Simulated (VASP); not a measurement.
# HfO2: what each functional gives, and what it costs, part 3 of 3

Aim: the band gap of HfO2 at many levels of theory on one cell, with the cost of each. The start is a cell from a database of measured crystal structures.

VASP 6.6.1, plane waves and PAW; the level of theory is named at each step.

So far, least gap on mesh and path (eV): step 2 (bands, level LDA, k 3×3×3) 3.93; step 7 (bands, level AM05, k 3×3×3) 4.04; step 8 (bands, level BLYP, k 3×3×3) 4.16; step 10 (bands, level HSE06, k 3×3×3) 5.69; step 11 (bands, level PBE + SOC) 4.09.

## Step 12: Bands with TB-mBJ + SOC

This step: TB-mBJ, spin-orbit coupling; plane waves and PAW (Hf_pv, O) (VASP 6.6.1).

The input, INCAR:

```
SYSTEM = HfO2
PREC = Accurate
ENCUT = 520
EDIFF = 1E-06
NELM = 150
ISMEAR = 0
SIGMA = 0.02
LREAL = .FALSE.
ALGO = Normal
METAGGA = MBJ
LASPH = .TRUE.
LNONCOLLINEAR = .TRUE.
MAGMOM = 0 0 0 0 0 0 0 0 0 0 0 0 0 0 0 0 0 0 0 0 0 0 0 0 0 0 0 0 0 0 0 0 0 0 0 0
NBANDS = 112
GGA_COMPAT = .FALSE.
LSORBIT = .TRUE.
LMAXMIX = 4
LORBIT = 11
LWAVE = .FALSE.
LCHARG = .FALSE.
KPAR = 8
```

The input, POSCAR:

```
HfO2
1.0
    5.1180000000      0.0000000000      0.0000000000
    0.0000000000      5.1857000000      0.0000000000
   -0.8586630598      0.0000000000      5.2138671406
Hf O
4 8
Direct
    0.2755000000      0.0397000000      0.2080000000
    0.7245000000      0.5397000000      0.2920000000
    0.7245000000      0.9603000000      0.7920000000
    0.2755000000      0.4603000000      0.7080000000
    0.4487000000      0.7581000000      0.4801000000
    0.5513000000      0.2581000000      0.0199000000
    0.5513000000      0.2419000000      0.5199000000
    0.4487000000      0.7419000000      0.9801000000
    0.0742000000      0.3316000000      0.3467000000
    0.9258000000      0.8316000000      0.1533000000
    0.9258000000      0.6684000000      0.6533000000
    0.0742000000      0.1684000000      0.8467000000
```

The input, KPOINTS:

```
Automatic mesh
0
Gamma
4 4 4
0 0 0
```

The input, KPOINTS_OPT:

```
Line mode
12
Line-mode
Reciprocal
  0.00000000   0.00000000   0.00000000 GAMMA
  0.00000000   0.00000000   0.50000000 Y

  0.00000000   0.00000000   0.50000000 Y
 -0.43273102   0.00000000   0.57260065 H

 -0.43273102   0.00000000   0.57260065 H
 -0.50000000   0.00000000   0.50000000 C

 -0.50000000   0.00000000   0.50000000 C
 -0.50000000   0.50000000   0.50000000 E

 -0.50000000   0.50000000   0.50000000 E
 -0.56726898   0.50000000   0.42739935 M1

 -0.56726898   0.50000000   0.42739935 M1
 -0.50000000   0.50000000   0.00000000 A

 -0.50000000   0.50000000   0.00000000 A
 -0.50000000   0.00000000   0.00000000 X

 -0.50000000   0.00000000   0.00000000 X
 -0.56726898   0.00000000   0.42739935 H1

 -0.43273102   0.50000000   0.57260065 M
  0.00000000   0.50000000   0.50000000 D

  0.00000000   0.50000000   0.50000000 D
  0.00000000   0.50000000   0.00000000 Z

  0.00000000   0.00000000   0.50000000 Y
  0.00000000   0.50000000   0.50000000 D
```

The projector-augmented-wave data sets are Hf_pv and O (PBE family, release 64).

Run with:

```sh
$ mpirun -np 8 vasp_ncl
```

Run time: 34 min. Hardware: 8 MPI ranks of Intel Xeon Platinum 8259CL at 2.50GHz (Skylake/Cascade Lake), shared host; peak memory 11 GiB.

Electronic bands along the path, in eV, zero at the valence-band top; v1 is the highest filled band, c1 the lowest empty one:

```csv
point,v4,v3,v2,v1,c1,c2,c3,c4
Γ,-0.24,-0.24,0.00,0.00,6.24,6.24,6.59,6.59
0.55 of the way,-0.41,-0.41,-0.23,-0.23,6.28,6.28,6.50,6.50
Y,-0.45,-0.45,-0.45,-0.45,6.36,6.36,6.36,6.36
0.45 of the way,-0.46,-0.46,-0.40,-0.40,6.12,6.12,6.33,6.33
H,-0.62,-0.62,-0.32,-0.32,5.92,5.92,6.12,6.12
0.45 of the way,-0.54,-0.54,-0.38,-0.38,5.96,5.96,6.07,6.07
C,-0.46,-0.46,-0.46,-0.46,6.01,6.01,6.01,6.01
0.45 of the way,-0.57,-0.57,-0.56,-0.56,6.03,6.03,6.07,6.07
E,-0.74,-0.74,-0.67,-0.67,6.19,6.19,6.23,6.23
0.45 of the way,-0.73,-0.73,-0.67,-0.67,6.19,6.19,6.23,6.23
M1,-0.70,-0.70,-0.65,-0.65,6.20,6.20,6.23,6.23
0.45 of the way,-0.65,-0.65,-0.63,-0.63,6.25,6.25,6.27,6.27
A,-0.55,-0.55,-0.55,-0.55,6.30,6.30,6.30,6.30
0.45 of the way,-0.59,-0.59,-0.32,-0.32,5.99,5.99,6.28,6.28
X,-0.47,-0.47,-0.07,-0.07,5.70,5.70,6.64,6.64
0.45 of the way,-0.52,-0.52,-0.06,-0.06,5.75,5.75,6.44,6.44
H1,-0.62,-0.62,-0.32,-0.32,5.92,5.92,6.12,6.12
jump to M,-0.70,-0.70,-0.65,-0.65,6.20,6.20,6.23,6.23
0.45 of the way,-0.65,-0.65,-0.60,-0.60,6.28,6.28,6.28,6.28
D,-0.66,-0.66,-0.63,-0.63,6.47,6.47,6.53,6.53
0.45 of the way,-0.55,-0.55,-0.54,-0.54,6.51,6.51,6.56,6.56
Z,-0.46,-0.46,-0.46,-0.46,6.58,6.58,6.58,6.58
jump to Y,-0.45,-0.45,-0.45,-0.45,6.36,6.36,6.36,6.36
0.45 of the way,-0.55,-0.55,-0.55,-0.55,6.39,6.39,6.43,6.43
D,-0.66,-0.66,-0.63,-0.63,6.47,6.47,6.53,6.53
```

Of the projections kept (Hf, O), the largest for each band there, as a share of the weight inside these atoms' spheres; weight between the spheres isn't counted:

```
point      v4      v3      v2      v1       c1       c2       c3       c4
    Γ  O 0.92  O 0.92  O 1.00  O 1.00  Hf 0.97  Hf 0.97  Hf 0.98  Hf 0.98
    Y  O 0.94  O 0.94  O 0.94  O 0.94  Hf 0.90  Hf 0.90  Hf 0.90  Hf 0.90
    H  O 0.90  O 0.90  O 0.95  O 0.95  Hf 0.92  Hf 0.92  Hf 0.93  Hf 0.93
    C  O 0.93  O 0.93  O 0.93  O 0.93  Hf 0.92  Hf 0.92  Hf 0.92  Hf 0.92
    E  O 0.88  O 0.88  O 0.89  O 0.89  Hf 0.90  Hf 0.90  Hf 0.91  Hf 0.91
   M1  O 0.89  O 0.89  O 0.89  O 0.89  Hf 0.90  Hf 0.90  Hf 0.91  Hf 0.91
```

The gap is 5.70 eV, indirect, from Γ to X. Against TB-mBJ that is -0.04 eV, on another mesh; this run took 7.7 times the core time.

## Step 13: The ladder as a table

This step: ladder of functionals on one cell; plane waves and PAW (VASP 6.6.1).

This step runs nothing: it gathers the runs above.

A gap of 0 means none; cost is the wall time of each run, as given at its step, times its ranks, without the set-up around it. Results by level, by row:

```csv
level,gap (eV),least direct gap (eV),pressure (GPa),cost (core minutes)
LDA,3.931,4.004,-9.8,18.1
PBEsol,4.009,4.082,-4.6,17.6
PBE,4.113,4.184,2.66,16.9
r2SCAN,4.62,4.688,-3.1,44.4
TB-mBJ,5.736,5.797,-,35.3
AM05,4.036,4.108,-4.56,18.1
BLYP,4.156,4.224,9.57,18.1
HSE06,5.691,5.766,-,684
PBE + SOC,4.088,4.157,2.77,91.9
TB-mBJ + SOC,5.696,5.757,-,271
```

## Step 14: What came out

```yaml
gap_lda: 3.93 eV
gap_pbesol: 4.01 eV
gap_pbe: 4.11 eV
gap_r2scan: 4.62 eV
gap_tb_mbj: 5.74 eV
gap_am05: 4.04 eV
gap_blyp: 4.16 eV
gap_hse06: 5.69 eV
gap_pbe_soc: 4.09 eV
gap_tb_mbj_soc: 5.70 eV
```

**Reading.** For HfO2, without spin-orbit coupling, the functional decides between a gap of 3.93 eV (LDA) and 5.74 eV (TB-mBJ), while across these levels the cost spans a factor of 40. HSE06 moves the gap by +1.58 eV from PBE, at about 40 times the core time, though on fewer points of the path. Spin-orbit coupling changes the PBE gap by -0.02 eV (the two runs use different meshes). Adding the spin-orbit shift of PBE (-0.02 eV) to levels run without it gives estimates of 5.67 eV for HSE06; the shift need not carry over unchanged. TB-mBJ lands +0.04 eV from HSE06 at 5.2 % of its cost. All levels use one geometry, and one mesh but for spin-orbit runs, kept coarse to afford the hybrids, so no gap here is fully converged. Costs come from a shared host, and the hybrids use PRECFOCK = Fast. These are single-particle gaps of a static lattice, without excitons or temperature.

[Lines on the potential files, build, host, timing and source positions are cut from VASP's logs without a mark.]

[Logs are printed without paths, hosts, clocks, repeated set-up lines and the standing remarks that a program may print on its own settings, such as how far it seeks lower states.]

[Hosts, paths, dates, database ids (printed as entryN), source tags and the programs' standing remarks are cut or masked in the printed files.]

[A measured line is paired with the nearest computed mode of its activity, which favours agreement.]

[In band tables of VASP the shares of atoms and orbitals are scaled to a sum of 1 inside the atoms' spheres.]
